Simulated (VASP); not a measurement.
# K3NaS2O8 (P-3m1) in VASP: electric field gradients with r2SCAN

Aim: the electric field gradients of K3NaS2O8 with r2SCAN.

Program: VASP 6.6.1. These are calculated values, not measurements. Logs are shortened: lines on timing, memory, paths and dates and some standing lists are left out, and cuts for length are marked.

## 1. The cell of the first run

It takes space group P-3m1 (No. 164, trigonal). The conventional cell has a = 5.765 Å, b = 5.765 Å, c = 7.412 Å, α = 90.00°, β = 90.00°, γ = 120.00°. Within 3.6 Å of K (site symmetry 3m) lie 10 O at 2.63 to 3.12 Å and 4 S at 3.31 to 3.39 Å and 3 Na at 3.58 Å. Within 3.9 Å of K (site symmetry -3m) lie 12 O at 2.96 to 3.34 Å and 2 Na at 3.71 Å and 6 S at 3.75 Å. Na (site symmetry -3m) has 6 O at 2.40 Å within 3.2 Å. S (site symmetry 3m) has 4 O at 1.48 to 1.51 Å within 2.0 Å. O (site symmetry m) has 1 S at 1.51 Å within 2.0 Å. Within 2.0 Å of O (site symmetry 3m) lie 1 S at 1.48 Å.

## 2. Electric field gradients, r2SCAN

POSCAR reads:

```
K3NaS2O8
1.0
    5.7653678700      0.0000000000      0.0000000000
   -2.8826839350      4.9929550376      0.0000000000
    0.0000000000      0.0000000000      7.4123310000
K Na S O
3 1 2 8
Direct
    0.3333333333      0.6666666667      0.1795327693
    0.0000000000      0.0000000000      0.5000000000
    0.6666666667      0.3333333333      0.8204672307
    0.0000000000      0.0000000000      0.0000000000
    0.6666666667      0.3333333333      0.2668996827
    0.3333333333      0.6666666667      0.7331003173
    0.1920497659      0.8079502341      0.8043076096
    0.1920497659      0.3840995319      0.8043076096
    0.6159004681      0.8079502341      0.8043076096
    0.3840995319      0.1920497659      0.1956923904
    0.8079502341      0.6159004681      0.1956923904
    0.8079502341      0.1920497659      0.1956923904
    0.6666666667      0.3333333333      0.4661112548
    0.3333333333      0.6666666667      0.5338887452
```

INCAR.step1 reads:

```
PREC = Accurate
ENCUT = 520
ISMEAR = -1
SIGMA = 0.02
LREAL = F
LASPH = T
NELM = 100
NBANDS = 60
GGA = PE
ALGO = Normal
EDIFF = 1E-4
LWAVE = T
LCHARG = F
```

INCAR.step2 reads:

```
PREC = Accurate
ENCUT = 520
EDIFF = 1E-8
ISMEAR = -1
SIGMA = 0.02
LREAL = F
LASPH = T
NELM = 100
ALGO = Normal
ISIF = 2
LWAVE = F
LCHARG = F
METAGGA = R2SCAN
LMIXTAU = T
LEFG = T
NBANDS = 60
ISTART = 1
```

KPOINTS reads:

```
regular mesh
0
Gamma
  5 5 3
```

Potentials or basis: VASP PAW PBE potentials, release 64 (K_sv, Na_pv, S, O).

Run with:

```bash
cat potpaw_PBE.64/K_sv/POTCAR potpaw_PBE.64/Na_pv/POTCAR potpaw_PBE.64/S/POTCAR potpaw_PBE.64/O/POTCAR > POTCAR
cp INCAR.step1 INCAR
mpirun -np 1 vasp_std > vasp.out
cp INCAR.step2 INCAR
mpirun -np 1 vasp_std > vasp.out
```

OUTCAR:

```text
PREC = Accurate
   ENCUT = 520
   EDIFF = 1E-8
   ISMEAR = -1
   LREAL = F
   LASPH = T
   NELM = 100
   ISIF = 2
   METAGGA = R2SCAN
   ISTART = 1

 ion  position               nearest neighbor table
   1  0.333  0.667  0.180-  14 2.63
   2  0.000  0.000  0.500-
   3  0.667  0.333  0.820-  13 2.63
   4  0.000  0.000  0.000-
   5  0.667  0.333  0.267-  13 1.48  12 1.51  10 1.51  11 1.51
   6  0.333  0.667  0.733-  14 1.48   7 1.51   9 1.51   8 1.51
   7  0.192  0.808  0.804-   6 1.51
   8  0.192  0.384  0.804-   6 1.51
   9  0.616  0.808  0.804-   6 1.51
  10  0.384  0.192  0.196-   5 1.51
  11  0.808  0.616  0.196-   5 1.51
  12  0.808  0.192  0.196-   5 1.51
  13  0.667  0.333  0.466-   5 1.48   3 2.63
  14  0.333  0.667  0.534-   6 1.48   1 2.63

  LATTYP: Found a hexagonal cell.
 ALAT       =     5.7653678700
 C/A-ratio  =     1.2856648816

  Lattice vectors:

 A1 = (   5.7653678700,   0.0000000000,   0.0000000000)
 A2 = (  -2.8826839350,   4.9929550376,   0.0000000000)
 A3 = (   0.0000000000,   0.0000000000,   7.4123310000)

Analysis of symmetry for initial positions (statically):
=====================================================================
 Subroutine PRICEL returns:
 Original cell was already a primitive cell.

 Routine SETGRP: Setting up the symmetry group for a
 hexagonal supercell.

 Subroutine GETGRP returns: Found 12 space group operations
 (whereof 12 operations were pure point group operations)
 out of a pool of 24 trial point group operations.

The static configuration has the point symmetry D_3d.

Analysis of symmetry for dynamics (positions and initial velocities):
=====================================================================
 Subroutine PRICEL returns:
 Original cell was already a primitive cell.

 Routine SETGRP: Setting up the symmetry group for a
 hexagonal supercell.

 Subroutine GETGRP returns: Found 12 space group operations
 (whereof 12 operations were pure point group operations)
 out of a pool of 24 trial point group operations.

The dynamic configuration has the point symmetry D_3d.

 Subroutine INISYM returns: Found 12 space group operations
 (whereof 12 operations are pure point group operations),
 and found     1 'primitive' translations

----------------------------------------------------------------------------------------

                                     Primitive cell

  volume of cell :     213.3730

  direct lattice vectors                    reciprocal lattice vectors
     5.765367870  0.000000000  0.000000000     0.173449470  0.100141098  0.000000000
    -2.882683935  4.992955038  0.000000000     0.000000000  0.200282196  0.000000000
     0.000000000  0.000000000  7.412331000     0.000000000  0.000000000  0.134910327

  length of vectors
     5.765367870  5.765367870  7.412331000     0.200282196  0.200282196  0.134910327

  position of ions in fractional coordinates (direct lattice)
     0.333333333  0.666666667  0.179532769
     0.000000000  0.000000000  0.500000000
     0.666666667  0.333333333  0.820467231
     0.000000000  0.000000000  0.000000000
     0.666666667  0.333333333  0.266899683
     0.333333333  0.666666667  0.733100317
     0.192049766  0.807950234  0.804307610
     0.192049766  0.384099532  0.804307610
     0.615900468  0.807950234  0.804307610
     0.384099532  0.192049766  0.195692390
     0.807950234  0.615900468  0.195692390
     0.807950234  0.192049766  0.195692390
     0.666666667  0.333333333  0.466111255
     0.333333333  0.666666667  0.533888745

[... 100 lines left out ...]
   METAGGA = R2SCAN    functional components
   LHFCALC =     F    Hartree Fock is set to
   AEXX    =    0.0000 exact exchange contribution
   IVDW    =     0    specifies the selected vdW correction
   LEPSILON=     F    determine dielectric tensor
   LRPA    =     F    only Hartree local field effects (RPA)
 non-spin polarized calculation
  energy-cutoff  :      520.00
  volume of cell :      213.37
 maximum number of plane-waves:      5799
 NGX is ok and might be reduce to    48
   NGX = 21   NGY = 21   NGZ = 27

 number of electron      93.9999987 magnetization

 Free energy of the ion-electron system (eV)
  ---------------------------------------------------
  ext. energy  EPLUGINS =         0.00000000
  ---------------------------------------------------
  free energy    TOTEN  =      -113.95798615 eV

  energy without entropy =     -113.95798615  energy(sigma->0) =     -113.95798615

 E-fermi :   0.0847     XC(G=0):  -9.4711

 val. band max:       -0.4630889974   @ k =   0.0000   0.2000   0.3333
 cond. band min:       5.5437645487   @ k =   0.0000   0.0000   0.0000
 fundamental gap:      6.0068535461
 Fermi energy:         0.0846650620

 k-point     1 :       0.0000    0.0000    0.0000
  band No.  band energies     occupation
      1     -29.0905      2.00000
      2     -28.9596      2.00000
      3     -28.9473      2.00000
      4     -23.9413      2.00000
      5     -23.9268      2.00000
      6     -22.2227      2.00000
[... 733 lines left out ...]
     58       9.7661      0.00000
     59       9.8328      0.00000
 [bands above 59 left out]

------------------------ aborting loop because EDIFF is reached ----------------------------------------

  FORCE on cell =-STRESS in cart. coord.  units (eV):
  Direction    XX          YY          ZZ          XY          YZ          ZX
  --------------------------------------------------------------------------------------
  -------------------------------------------------------------------------------------
  Total       -5.4956164     -5.4956164     -5.6216880      0.0000000     -0.0000000      0.0000000
  in kB      -41.2655376    -41.2655376    -42.2121852      0.0000000     -0.0000000      0.0000000
  external PRESSURE =     -41.5810868 kB  Pullay stress =       0.0000000 kB

 VOLUME and BASIS-vectors are now :
 -----------------------------------------------------------------------------
  energy-cutoff  :      520.00
  volume of cell :      213.37
      direct lattice vectors                 reciprocal lattice vectors
     5.765367870  0.000000000  0.000000000     0.173449470  0.100141098  0.000000000
    -2.882683935  4.992955038  0.000000000     0.000000000  0.200282196  0.000000000
     0.000000000  0.000000000  7.412331000     0.000000000  0.000000000  0.134910327

 POSITION                                       TOTAL-FORCE (eV/Angst)
 -----------------------------------------------------------------------------------
     -0.00000      3.32864      1.33076        -0.000000      0.000000     -0.034415
      0.00000      0.00000      3.70617        -0.000000      0.000000     -0.000000
      2.88268      1.66432      6.08157         0.000000      0.000000      0.034415
      0.00000      0.00000      0.00000        -0.000000      0.000000     -0.000000
      2.88268      1.66432      1.97835         0.000000      0.000000      0.036401
     -0.00000      3.32864      5.43398        -0.000000      0.000000     -0.036401
     -1.22183      4.03406      5.96179         0.617437     -0.356478     -0.245726
     -0.00000      1.91779      5.96179         0.000000      0.712955     -0.245726
      1.22183      4.03406      5.96179        -0.617437     -0.356478     -0.245726
      1.66086      0.95890      1.45054         0.617437      0.356478      0.245726
      2.88268      3.07516      1.45054        -0.000000     -0.712955      0.245726
      4.10451      0.95890      1.45054        -0.617437      0.356478      0.245726
      2.88268      1.66432      3.45497         0.000000      0.000000     -0.876654
     -0.00000      3.32864      3.95736         0.000000      0.000000      0.876654
 -----------------------------------------------------------------------------------
    total drift:                               -0.000000      0.000000     -0.000000

  FREE ENERGIE OF THE ION-ELECTRON SYSTEM (eV)
  ---------------------------------------------------
  free  energy   TOTEN  =      -113.9579861468 eV

  energy  without entropy=     -113.9579861468  energy(sigma->0) =     -113.95798615

 Electric field gradients (V/A^2)
---------------------------------------------------------------------
 ion       V_xx      V_yy      V_zz      V_xy      V_xz      V_yz
---------------------------------------------------------------------
   1      -1.221    -1.221     2.442    -0.000     0.000    -0.000
   2       4.925     4.925    -9.850    -0.000     0.000    -0.000
   3      -1.221    -1.221     2.442    -0.000     0.000    -0.000
   4      -0.145    -0.140     0.285     0.004    -0.000     0.000
   5       8.276     8.277   -16.553     0.000    -0.000     0.000
   6       8.276     8.277   -16.553     0.000    -0.000     0.000
   7      68.225   -23.887   -44.338   -79.771   -61.384    35.440
   8     -69.945   114.282   -44.337     0.000     0.000   -70.880
   9      68.225   -23.888   -44.337    79.773    61.384    35.440
  10      68.225   -23.888   -44.337    79.773    61.384    35.440
  11     -69.945   114.282   -44.337     0.000     0.000   -70.880
  12      68.225   -23.887   -44.338   -79.771   -61.384    35.440
  13     -68.634   -68.634   137.268     0.000    -0.000     0.000
  14     -68.634   -68.634   137.268     0.000    -0.000     0.000
---------------------------------------------------------------------

 Electric field gradients after diagonalization (V/A^2)
 (convention: |V_zz| > |V_xx| > |V_yy|)
----------------------------------------------------------------------
 ion       V_xx      V_yy      V_zz     asymmetry (V_yy - V_xx)/ V_zz
----------------------------------------------------------------------
   1      -1.221    -1.221     2.442       0.000
   2       4.925     4.925    -9.850       0.000
   3      -1.221    -1.221     2.442       0.000
   4      -0.147    -0.138     0.285       0.032
   5       8.277     8.276   -16.553       0.000
   6       8.277     8.276   -16.553       0.000
   7     -71.395   -69.943   141.338       0.010
   8     -71.394   -69.945   141.339       0.010
   9     -71.394   -69.945   141.339       0.010
  10     -71.394   -69.945   141.339       0.010
  11     -71.394   -69.945   141.339       0.010
  12     -71.395   -69.943   141.338       0.010
  13     -68.635   -68.634   137.268       0.000
  14     -68.635   -68.634   137.268       0.000
----------------------------------------------------------------------

           NMR quadrupolar parameters

 Cq : quadrupolar parameter    Cq=e*Q*V_zz/h
 eta: asymmetry parameters     (V_yy - V_xx)/ V_zz
 Q  : nuclear electric quadrupole moment in mb (millibarn)
----------------------------------------------------------------------
 ion       Cq(MHz)       eta       Q (mb)
----------------------------------------------------------------------
   1       0.006       0.000       1.000
   2      -0.024       0.000       1.000
   3       0.006       0.000       1.000
   4       0.001       0.032       1.000
   5      -0.040       0.000       1.000
   6      -0.040       0.000       1.000
   7       0.342       0.010       1.000
   8       0.342       0.010       1.000
   9       0.342       0.010       1.000
  10       0.342       0.010       1.000
  11       0.342       0.010       1.000
  12       0.342       0.010       1.000
  13       0.332       0.000       1.000
  14       0.332       0.000       1.000
----------------------------------------------------------------------
```

It took 17 min on 1 thread of Intel Xeon Platinum 8259CL at 2.50GHz (Skylake/Cascade Lake), shared host; peak memory 0.45 GiB.

Results:

```
Free energy                             : -113.9580 eV
Pressure                                : -4.2 GPa
Largest force                           : 0.877 eV/Å
Band gap on the k mesh                  : 6.01 eV (least direct gap 6.11 eV)
Largest electric field gradient by atom : K +2.4, -9.8 (each value once); Na +0.3; S -16.6; O +141.3, +137.3 (each value once) V/Å²
```

Forces on the atoms (eV/Å):
```
K    0.000  0.000 -0.034
K    0.000  0.000  0.000
K    0.000  0.000  0.034
Na   0.000  0.000  0.000
S    0.000  0.000  0.036
S    0.000  0.000 -0.036
O    0.617 -0.356 -0.246
O    0.000  0.713 -0.246
O   -0.617 -0.356 -0.246
O    0.617  0.356  0.246
O    0.000 -0.713  0.246
O   -0.617  0.356  0.246
O    0.000  0.000 -0.877
O    0.000  0.000  0.877
```

Electric field gradients, principal values (V/Å²):
| atom | least | middle | greatest (by size) |
| --- | --- | --- | --- |
| 1 K | -1.221 | -1.221 | 2.442 |
| 2 K | 4.925 | 4.925 | -9.850 |
| 3 K | -1.221 | -1.221 | 2.442 |
| 4 Na | -0.138 | -0.147 | 0.285 |
| 5 S | 8.276 | 8.277 | -16.553 |
| 6 S | 8.276 | 8.277 | -16.553 |
| 7 O | -69.943 | -71.395 | 141.338 |
| 8 O | -69.945 | -71.394 | 141.339 |
| 9 O | -69.945 | -71.394 | 141.339 |
| 10 O | -69.945 | -71.394 | 141.339 |
| 11 O | -69.945 | -71.394 | 141.339 |
| 12 O | -69.943 | -71.395 | 141.338 |
| 13 O | -68.634 | -68.635 | 137.268 |
| 14 O | -68.634 | -68.635 | 137.268 |

Caveat: the cell stands under tension; without QUAD_EFG the Cq values of the log hold for a quadrupole moment of 1 mb, not for the nuclei; the PAW data sets were made with another functional, which shifts forces and pressure a little.
